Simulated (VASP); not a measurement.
**GeSb4Te7: cell size against the level of theory**

Wanted: equilibrium cells of GeSb4Te7 at many levels, with their cost. The levels: LDA, PBEsol, PBE, r2SCAN, PBE + D3(BJ), r2SCAN + rVV10, optB88-vdW and RPBE. LASPH is on for some levels and off for others; the table marks which. The start is a computed cell from the Materials Project.

Main program and level: VASP 6.6.1; LDA; plane waves and PAW (Ge_d, Sb, Te), in the first sound run; inputs show where later runs differ.

## Step 1: Set-up

Before any relaxation, the start is as follows. The structure is trigonal, space group P-3m1 (No. 164). Conventional cell: a = 4.289 Å, b = 4.289 Å, c = 24.638 Å, α = 90.00°, β = 90.00°, γ = 120.00°. Nearest to Ge lie 6 Te at 3.00 Å. Nearest to Sb lie 6 Te at 3.01 to 3.18 Å. Sb has 6 Te at 3.00 to 3.19 Å nearest. Nearest to Te lie 3 Sb at 3.01 Å. Nearest to Te lie 3 Sb at 3.00 Å. Nearest to Te lie 3 Ge at 3.00 Å and 3 Sb at 3.19 Å. Farther neighbours and most contacts between anions are not listed.

Coordinates:

```xyz
12
Lattice="4.2893 0.0000 0.0000 -2.1447 3.7146 0.0000 0.0000 0.0000 24.6378" Properties=species:S:1:pos:R:3 pbc="T T T"
Ge    0.0000    0.0000   12.3189
Sb    2.1447    1.2382   22.6396
Sb    0.0000    2.4764    8.6171
Sb    0.0000    2.4764    1.9982
Sb    2.1447    1.2382   16.0207
Te    0.0000    2.4764   20.9355
Te    2.1447    1.2382    3.7023
Te    0.0000    0.0000   17.7140
Te    2.1447    1.2382   10.6286
Te    0.0000    2.4764   14.0092
Te    0.0000    0.0000    0.0000
Te    0.0000    0.0000    6.9238
```

## Step 2: Relaxation with LDA

Properties are meant for the cell that this level of theory prefers, so cell and atoms are relaxed first (ISIF = 3) until forces and stress are small; EDIFFG sets the threshold. LDA, the lowest rung, knows the local density alone.

INCAR reads:

```
SYSTEM = GeSb4Te7
PREC = Accurate
ENCUT = 520
EDIFF = 1E-06
NELM = 100
ISMEAR = -1
SIGMA = 0.05
LREAL = .FALSE.
ALGO = Normal
GGA = CA
NBANDS = 50
LORBIT = 11
LWAVE = .FALSE.
LCHARG = .FALSE.
KPAR = 2
NCORE = 4
IBRION = 2
NSW = 60
ISIF = 3
EDIFFG = -0.01
```

POSCAR reads:

```
GeSb4Te7
1.0
    4.2893002584      0.0000000000      0.0000000000
   -2.1446501292      3.7146429882      0.0000000000
    0.0000000000      0.0000000000     24.6377784500
Ge Sb Te
1 4 7
Direct
    0.0000000000      0.0000000000      0.5000000000
    0.6666666700      0.3333333300      0.9188986200
    0.3333333300      0.6666666700      0.3497515000
    0.3333333300      0.6666666700      0.0811013800
    0.6666666700      0.3333333300      0.6502485000
    0.3333333300      0.6666666700      0.8497318700
    0.6666666700      0.3333333300      0.1502681300
    0.0000000000      0.0000000000      0.7189782900
    0.6666666700      0.3333333300      0.4313943000
    0.3333333300      0.6666666700      0.5686057000
    0.0000000000      0.0000000000      0.0000000000
    0.0000000000      0.0000000000      0.2810217100
```

KPOINTS reads:

```
Automatic mesh
0
Gamma
5 5 1
0 0 0
```

The projector-augmented-wave data sets are Ge_d, Sb and Te (PBE family, release 64).

The run is started by

```console
mpirun -np 8 vasp_std
```

The program printed:

```text
[banner, memory and clock lines left out]
running    8 mpi-ranks, on    1 nodes
 distrk:  each k-point on    4 cores,    2 groups
 distr:  one band on    4 cores,    1 groups

 POSCAR found type information on POSCAR GeSbTe
 POSCAR found :  3 types and      12 ions
|                                                                             |
|               ----> ADVICE to this user running VASP <----                  |
|                                                                             |
|     You enforced a specific xc type in the INCAR file but a different       |
|     [... a line on the potential file left out ...]
|     I HOPE YOU KNOW WHAT YOU ARE DOING!                                     |
|                                                                             |

 LDA part: xc-table for (Slater(with rela. corr.)+CA(PZ))
 , standard interpolation
 POSCAR, INCAR and KPOINTS ok, starting setup
 FFT: planning ... GRIDC
 FFT: planning ... GRID_SOFT
 FFT: planning ... GRID
 WAVECAR not read
 entering main loop
       N       E                     dE             d eps       ncg     rms          rms(c)
DAV:   1     0.543360554845E+03    0.54336E+03   -0.27279E+04   526   0.150E+03
DAV:   2     0.343659711716E+02   -0.50899E+03   -0.48638E+03   540   0.308E+02
DAV:   3    -0.472530053152E+02   -0.81619E+02   -0.77415E+02   616   0.122E+02
DAV:   4    -0.525335088630E+02   -0.52805E+01   -0.51444E+01   604   0.335E+01
DAV:   5    -0.527396747179E+02   -0.20617E+00   -0.20530E+00   720   0.690E+00    0.122E+01
DAV:   6    -0.523551102433E+02    0.38456E+00   -0.61791E-01   672   0.345E+00    0.816E+00
DAV:   7    -0.524516198860E+02   -0.96510E-01   -0.92305E-01   654   0.432E+00    0.198E+00
DAV:   8    -0.523491056570E+02    0.10251E+00   -0.55363E-01   680   0.374E+00    0.111E+00
DAV:   9    -0.523319869516E+02    0.17119E-01   -0.73369E-02   646   0.135E+00    0.673E-01
DAV:  10    -0.523330895269E+02   -0.11026E-02   -0.31212E-02   624   0.528E-01    0.346E-01
DAV:  11    -0.523329076291E+02    0.18190E-03   -0.18955E-03   702   0.220E-01    0.149E-01
DAV:  12    -0.523329580177E+02   -0.50389E-04   -0.86430E-04   632   0.104E-01    0.569E-02
DAV:  13    -0.523329569923E+02    0.10254E-05   -0.77482E-05   678   0.324E-02    0.345E-02
DAV:  14    -0.523329536217E+02    0.33707E-05   -0.20746E-05   688   0.224E-02    0.106E-02
DAV:  15    -0.523329536472E+02   -0.25554E-07   -0.61015E-06   606   0.101E-02
   1 F= -.52332954E+02 E0= -.52332612E+02  d E =-.523330E+02
 curvature:   0.00 expect dE= 0.000E+00 dE for cont linesearch  0.000E+00
 trial: gam= 0.00000 g(F)=  0.204E-02 g(S)=  0.439E+00 ort = 0.000E+00 (trialstep = 0.100E+01)
 search vector abs. value=  0.441E+00
 bond charge predicted
       N       E                     dE             d eps       ncg     rms          rms(c)
DAV:   1    -0.540006328965E+02   -0.16677E+01   -0.28445E+01   656   0.284E+01    0.855E+00
DAV:   2    -0.528708587672E+02    0.11298E+01   -0.20686E+00   692   0.101E+01    0.361E+00
DAV:   3    -0.525478730360E+02    0.32299E+00   -0.38950E-01   626   0.303E+00    0.163E+00
DAV:   4    -0.524530952893E+02    0.94778E-01   -0.12004E-01   632   0.171E+00    0.941E-01
DAV:   5    -0.524438826132E+02    0.92127E-02   -0.43895E-02   638   0.993E-01    0.755E-01
DAV:   6    -0.524390314473E+02    0.48512E-02   -0.15573E-02   620   0.612E-01    0.380E-01
DAV:   7    -0.524390955686E+02   -0.64121E-04   -0.50120E-03   590   0.317E-01    0.130E-01
DAV:   8    -0.524391053472E+02   -0.97786E-05   -0.76135E-04   662   0.107E-01    0.135E-01
DAV:   9    -0.524390818351E+02    0.23512E-04   -0.61426E-05   662   0.357E-02    0.932E-02
DAV:  10    -0.524390711573E+02    0.10678E-04   -0.76577E-05   632   0.350E-02    0.298E-02
DAV:  11    -0.524390707337E+02    0.42365E-06   -0.32165E-05   572   0.185E-02    0.198E-02
DAV:  12    -0.524390706254E+02    0.10824E-06   -0.12424E-06   382   0.554E-03
   2 F= -.52439071E+02 E0= -.52438472E+02  d E =-.106117E+00
[... from here on, the cycles between the ionic steps are left out ...]
   3 F= -.52482370E+02 E0= -.52481893E+02  d E =-.149416E+00
   4 F= -.52501493E+02 E0= -.52501074E+02  d E =-.191234E-01
   5 F= -.52512001E+02 E0= -.52511605E+02  d E =-.296313E-01
   6 F= -.52522898E+02 E0= -.52522455E+02  d E =-.108966E-01
   7 F= -.52544816E+02 E0= -.52544199E+02  d E =-.328146E-01
   8 F= -.52538695E+02 E0= -.52537504E+02  d E =-.266940E-01
   9 F= -.52550485E+02 E0= -.52549645E+02  d E =-.384835E-01
  10 F= -.52561005E+02 E0= -.52560084E+02  d E =-.105200E-01
  11 F= -.52585458E+02 E0= -.52584194E+02  d E =-.349731E-01
  12 F= -.52590977E+02 E0= -.52588444E+02  d E =-.404918E-01
  13 F= -.52596938E+02 E0= -.52595062E+02  d E =-.464529E-01
  14 F= -.52604450E+02 E0= -.52602802E+02  d E =-.751258E-02
  15 F= -.52605477E+02 E0= -.52603773E+02  d E =-.853889E-02
  16 F= -.52611602E+02 E0= -.52609855E+02  d E =-.612502E-02
  17 F= -.52611602E+02 E0= -.52609855E+02  d E =-.612513E-02
  18 F= -.52612888E+02 E0= -.52611240E+02  d E =-.128588E-02
  19 F= -.52613326E+02 E0= -.52611776E+02  d E =-.172400E-02
  20 F= -.52614232E+02 E0= -.52612684E+02  d E =-.905854E-03
  21 F= -.52614521E+02 E0= -.52612975E+02  d E =-.119484E-02
  22 F= -.52615267E+02 E0= -.52613750E+02  d E =-.746788E-03
  23 F= -.52615860E+02 E0= -.52614388E+02  d E =-.133985E-02
  24 F= -.52615869E+02 E0= -.52614401E+02  d E =-.134890E-02
  25 F= -.52616054E+02 E0= -.52614571E+02  d E =-.184966E-03
  26 F= -.52616074E+02 E0= -.52614586E+02  d E =-.205077E-03
  27 F= -.52616060E+02 E0= -.52614561E+02  d E =-.190757E-03
  28 F= -.52616078E+02 E0= -.52614587E+02  d E =-.208309E-03
  29 F= -.52616078E+02 E0= -.52614584E+02  d E =-.208085E-03
 curvature:  -4.96 expect dE=-0.186E-03 dE for cont linesearch -0.111E-06
 trial: gam= 0.09001 g(F)=  0.282E-04 g(S)=  0.935E-05 ort =-0.615E-05 (trialstep = 0.852E+00)
 search vector abs. value=  0.502E-04
 bond charge predicted
       N       E                     dE             d eps       ncg     rms          rms(c)
DAV:   1    -0.526161044362E+02   -0.26348E-04   -0.67184E-04   502   0.974E-02    0.167E-02
DAV:   2    -0.526161039604E+02    0.47575E-06   -0.40546E-05   672   0.331E-02    0.121E-02
DAV:   3    -0.526161033096E+02    0.65085E-06   -0.13400E-05   638   0.191E-02    0.880E-03
DAV:   4    -0.526161022295E+02    0.10801E-05   -0.24004E-06   452   0.104E-02    0.469E-03
DAV:   5    -0.526161020370E+02    0.19244E-06   -0.11132E-06   336   0.666E-03
  30 F= -.52616102E+02 E0= -.52614608E+02  d E =-.245353E-04
 trial-energy change:   -0.000025  1 .order   -0.000025   -0.000032   -0.000019
 step:   2.0714(harm=  2.0714)  dis= 0.00137  next Energy=   -52.616116 (dE=-0.383E-04)
 reached required accuracy - stopping structural energy minimisation
```

The job ended after 6.2 min (8 MPI ranks of AMD EPYC 7R43, shared host; peak memory 1.4 GiB).

Lines that name or quote the potential files are left out of all logs, and their timing lines are given in words.

OUTCAR, selected parts (step 2):

```text
ion  position               nearest neighbor table
   1  0.000  0.000  0.500-   9 3.00  10 3.00  10 3.00   9 3.00   9 3.00  10 3.00
   2  0.667  0.333  0.919-   6 3.01   6 3.01   6 3.01  11 3.18  11 3.18  11 3.18
   3  0.333  0.667  0.350-  12 3.00  12 3.00  12 3.00   9 3.19   9 3.19   9 3.19
   4  0.333  0.667  0.081-   7 3.01   7 3.01   7 3.01  11 3.18  11 3.18  11 3.18
   5  0.667  0.333  0.650-   8 3.00   8 3.00   8 3.00  10 3.19  10 3.19  10 3.19
   6  0.333  0.667  0.850-   2 3.01   2 3.01   2 3.01
   7  0.667  0.333  0.150-   4 3.01   4 3.01   4 3.01
   8  0.000  0.000  0.719-   5 3.00   5 3.00   5 3.00
   9  0.667  0.333  0.431-   1 3.00   1 3.00   1 3.00   3 3.19   3 3.19   3 3.19
  10  0.333  0.667  0.569-   1 3.00   1 3.00   1 3.00   5 3.19   5 3.19   5 3.19
  11  0.000  0.000  0.000-   2 3.18   4 3.18   4 3.18   2 3.18   2 3.18   4 3.18
  12  0.000  0.000  0.281-   3 3.00   3 3.00   3 3.00

  LATTYP: Found a hexagonal cell.
 ALAT       =     4.2893002584
 C/A-ratio  =     5.7440088046

 Subroutine GETGRP returns: Found 12 space group operations
 (whereof 12 operations were pure point group operations)

The static configuration has the point symmetry D_3d.

 Found      5 irreducible k-points:

   k-points           NKPTS =      5   k-points in BZ     NKDIM =      5   number of bands    NBANDS=     50

   dimension x,y,z NGX =    32 NGY =   32 NGZ =  192
   dimension x,y,z NGXF=    64 NGYF=   64 NGZF=  384

   ENCUT  =  520.0 eV  38.22 Ry    6.18 a.u.   7.98  7.98 45.81*2*pi/ulx,y,z

   NELECT =      76.0000    total number of electrons

 k-points in reciprocal lattice and weights: Automatic mesh
   0.00000000  0.00000000  0.00000000       0.040
   0.20000000  0.00000000  0.00000000       0.240
   0.40000000 -0.00000000  0.00000000       0.240
   0.20000000  0.20000000  0.00000000       0.240
   0.40000000  0.20000000  0.00000000       0.240

 average (electrostatic) potential at core
       1 -72.1037       2 -86.1989       3 -86.2138       4 -86.1989       5 -86.2138
       6 -87.6087       7 -87.6087       8 -87.6430       9 -87.4513      10 -87.4513
      11 -87.4383      12 -87.6430

 E-fermi :   6.9004

 k-point     1 :       0.0000    0.0000    0.0000
  band No.  band energies     occupation
    ...
     34       5.4514      2.00000
     35       5.5042      2.00000
     36       5.5508      2.00000
     37       6.4529      1.99974
     38       6.6998      1.96442
     39       7.0852      0.04839
     40       7.0852      0.04839
     41       7.1479      0.01406
     42       7.1479      0.01406
     43       7.2777      0.00106
    ...

 k-point     2 :       0.2000    0.0000    0.0000
  band No.  band energies     occupation
    ...
     34       5.3941      2.00000
     35       5.6281      2.00000
     36       5.6953      2.00000
     37       6.3060      1.99999
     38       6.6619      1.98318
     39       7.2693      0.00125
     40       7.3728      0.00016
     41       7.6417      0.00000
     42       7.8038      0.00000
     43       8.0633      0.00000
    ...

 k-point     3 :       0.4000   -0.0000    0.0000
  band No.  band energies     occupation
    ...
     34       5.1777      2.00000
     35       5.3348      2.00000
     36       5.5078      2.00000
     37       5.7105      2.00000
     38       6.0890      2.00000
     39       7.3559      0.00022
     40       7.5410      0.00001
     41       7.5733      0.00000
     42       7.7063      0.00000
     43       7.8887      0.00000
    ...

  Total        0.0348472      0.0348472      0.0018534     -0.0000000      0.0000000      0.0000000
  in kB        0.1552048      0.1552048      0.0082546     -0.0000000      0.0000000      0.0000000
  external PRESSURE =       0.1062214 kB  Pullay stress =       0.0000000 kB

  energy-cutoff  :      520.00
  volume of cell :      359.73
      direct lattice vectors                 reciprocal lattice vectors
     4.239828772 -0.000000000  0.000000000     0.235858582  0.136173016 -0.000000000
    -2.119914386  3.671799424  0.000000000     0.000000000  0.272346031 -0.000000000
     0.000000000  0.000000000 23.107123970    -0.000000000 -0.000000000  0.043276697

 POSITION                                       TOTAL-FORCE (eV/Angst)
 -----------------------------------------------------------------------------------
      0.00000      0.00000     11.55356        -0.000000     -0.000000      0.000000
      2.11991      1.22393     21.15939         0.000000      0.000000      0.000835
     -0.00000      2.44787      7.94970        -0.000000     -0.000000     -0.005828
     -0.00000      2.44787      1.94774        -0.000000     -0.000000     -0.000835
      2.11991      1.22393     15.15743         0.000000      0.000000      0.005828
     -0.00000      2.44787     19.44866        -0.000000     -0.000000     -0.001430
      2.11991      1.22393      3.65846         0.000000      0.000000      0.001430
     -2.11991      3.67180     16.86221        -0.000000     -0.000000     -0.001391
      2.11991      1.22393      9.91620         0.000000      0.000000      0.006960
     -0.00000      2.44787     13.19093        -0.000000     -0.000000     -0.006960
      0.00000      0.00000      0.00000        -0.000000      0.000000      0.000000
      0.00000      0.00000      6.24491         0.000000      0.000000      0.001391
 -----------------------------------------------------------------------------------
    total drift:                               -0.000000     -0.000000      0.000000

  FREE ENERGIE OF THE ION-ELECTRON SYSTEM (eV)
  ---------------------------------------------------
  free  energy   TOTEN  =       -52.6161020370 eV

  energy  without entropy=      -52.6131132554  energy(sigma->0) =      -52.61460765

 reached required accuracy - stopping structural energy minimisation

 total charge
# of ion       s       p       d       tot
------------------------------------------
    1        1.319   0.803  10.021  12.143
    2        1.301   0.998   0.051   2.350
    3        1.300   0.998   0.051   2.349
    4        1.301   0.998   0.051   2.350
    5        1.300   0.998   0.051   2.349
    6        1.423   1.890   0.033   3.345
    7        1.423   1.890   0.033   3.345
    8        1.422   1.889   0.033   3.344
    9        1.401   1.940   0.038   3.379
   10        1.401   1.940   0.038   3.379
   11        1.406   1.941   0.036   3.383
   12        1.422   1.889   0.033   3.344
--------------------------------------------------
tot         16.418  18.173  10.469  45.060

[... 2 further parts left out ...]
```

The gap is read on the k-mesh alone, so it is an upper bound where the band edges lie off the mesh. The PAW data sets were made with PBE, though LDA sets exist; this is a small mismatch. After so large a change of volume the plane waves of the start cell no longer fit, so the final stress carries a basis-set error. The run keeps the 12 symmetry operations of its start, so it cannot find a distortion of lower symmetry.

Step by step (22 of 30):

```
step  energy less that of the first step (eV)  largest force (eV/Å)  pressure (GPa)  volume (Å³)
   1                                   0.0000                0.0878           -2.46       392.56
   2                                  -0.1061                0.5433            1.51       364.70
   4                                  -0.1685                0.2355            0.00       372.49
   5                                  -0.1790                0.2034            0.01       370.19
   7                                  -0.2119                0.1570           -0.19       367.91
   8                                  -0.2057                0.4756           -0.29       364.34
   9                                  -0.2175                0.3004           -0.07       366.29
  11                                  -0.2525                0.2733            0.03       362.06
  12                                  -0.2580                0.2276            0.45       355.70
  13                                  -0.2640                0.2477            0.28       358.40
  15                                  -0.2725                0.1346           -0.26       361.09
  16                                  -0.2786                0.0799            0.05       359.12
  18                                  -0.2799                0.0467           -0.01       359.61
  19                                  -0.2804                0.0528           -0.06       360.17
  20                                  -0.2813                0.0610            0.05       359.67
  22                                  -0.2823                0.0450            0.03       359.62
  23                                  -0.2829                0.0140           -0.07       360.14
  24                                  -0.2829                0.0145           -0.07       360.19
  26                                  -0.2831                0.0122            0.00       359.79
  27                                  -0.2831                0.0132            0.04       359.60
  29                                  -0.2831                0.0118            0.01       359.71
  30                                  -0.2831                0.0070            0.01       359.73
```

```
conventional cell, symmetrised  before   after  change
                         a (Å)   4.289   4.240  -1.2 %
                         b (Å)   4.289   4.240  -1.2 %
                         c (Å)  24.638  23.107  -6.2 %
              volume (Å³/atom)   32.71   29.98  -8.4 %
```

The atoms that moved most (Å, as changes of fractional coordinates times the final cell):

```
atom     dx     dy      dz  length
 Te8  0.000  0.000   0.249   0.249
Te12  0.000  0.000  -0.249   0.249
 Te7  0.000  0.000   0.186   0.186
 Te6  0.000  0.000  -0.186   0.186
 Sb3  0.000  0.000  -0.132   0.132
 Sb5  0.000  0.000   0.132   0.132
 Sb4  0.000  0.000   0.074   0.074
 Sb2  0.000  0.000  -0.074   0.074
```

The relaxed structure:

```xyz
12
Lattice="4.2398 0.0000 0.0000 -2.1199 3.6718 0.0000 0.0000 0.0000 23.1071" Properties=species:S:1:pos:R:3 pbc="T T T"
Ge    0.0000    0.0000   11.5536
Sb    2.1199    1.2239   21.1594
Sb    0.0000    2.4479    7.9497
Sb    0.0000    2.4479    1.9477
Sb    2.1199    1.2239   15.1574
Te    0.0000    2.4479   19.4487
Te    2.1199    1.2239    3.6585
Te    0.0000    0.0000   16.8622
Te    2.1199    1.2239    9.9162
Te    0.0000    2.4479   13.1909
Te    0.0000    0.0000    0.0000
Te    0.0000    0.0000    6.2449
```

A gap read on the k-mesh alone can miss the band edges.

Numbers from this step:

```
electrons                       : 76
bands                           : 50
irreducible k-points            : 5
symmetry operations             : 12
free energy (TOTEN)             : -52.6161 eV
energy at zero smearing         : -52.6146 eV
Fermi energy                    : 6.900 eV
pressure                        : 0.01062 GPa
metallic                        : no
valence top at k                : 0, 0, 0
conduction bottom at k          : 0, 0, 0
least direct gap at k           : 0, 0, 0
SCF cycles over all ionic steps : 270
gap on the k-mesh               : 0.3854 eV
least direct gap on the k-mesh  : 0.3854 eV
```

It ends with a largest force of 0.007 eV/Å and a pressure of 0.01 GPa. The conventional cell has a = 4.240 and c = 23.107 Å.

(Continued in part 2 of 5.)

[Lines on the potential files, build, host, timing and source positions are cut from VASP's logs without a mark.]

[Logs are printed without paths, hosts, clocks, repeated set-up lines and the standing remarks that a program may print on its own settings, such as how far it seeks lower states.]

[Hosts, paths, dates, database ids (printed as entryN), source tags and the programs' standing remarks are cut or masked in the printed files.]

[A measured line is paired with the nearest computed mode of its activity, which favours agreement.]

[In band tables of VASP the shares of atoms and orbitals are scaled to a sum of 1 inside the atoms' spheres.]
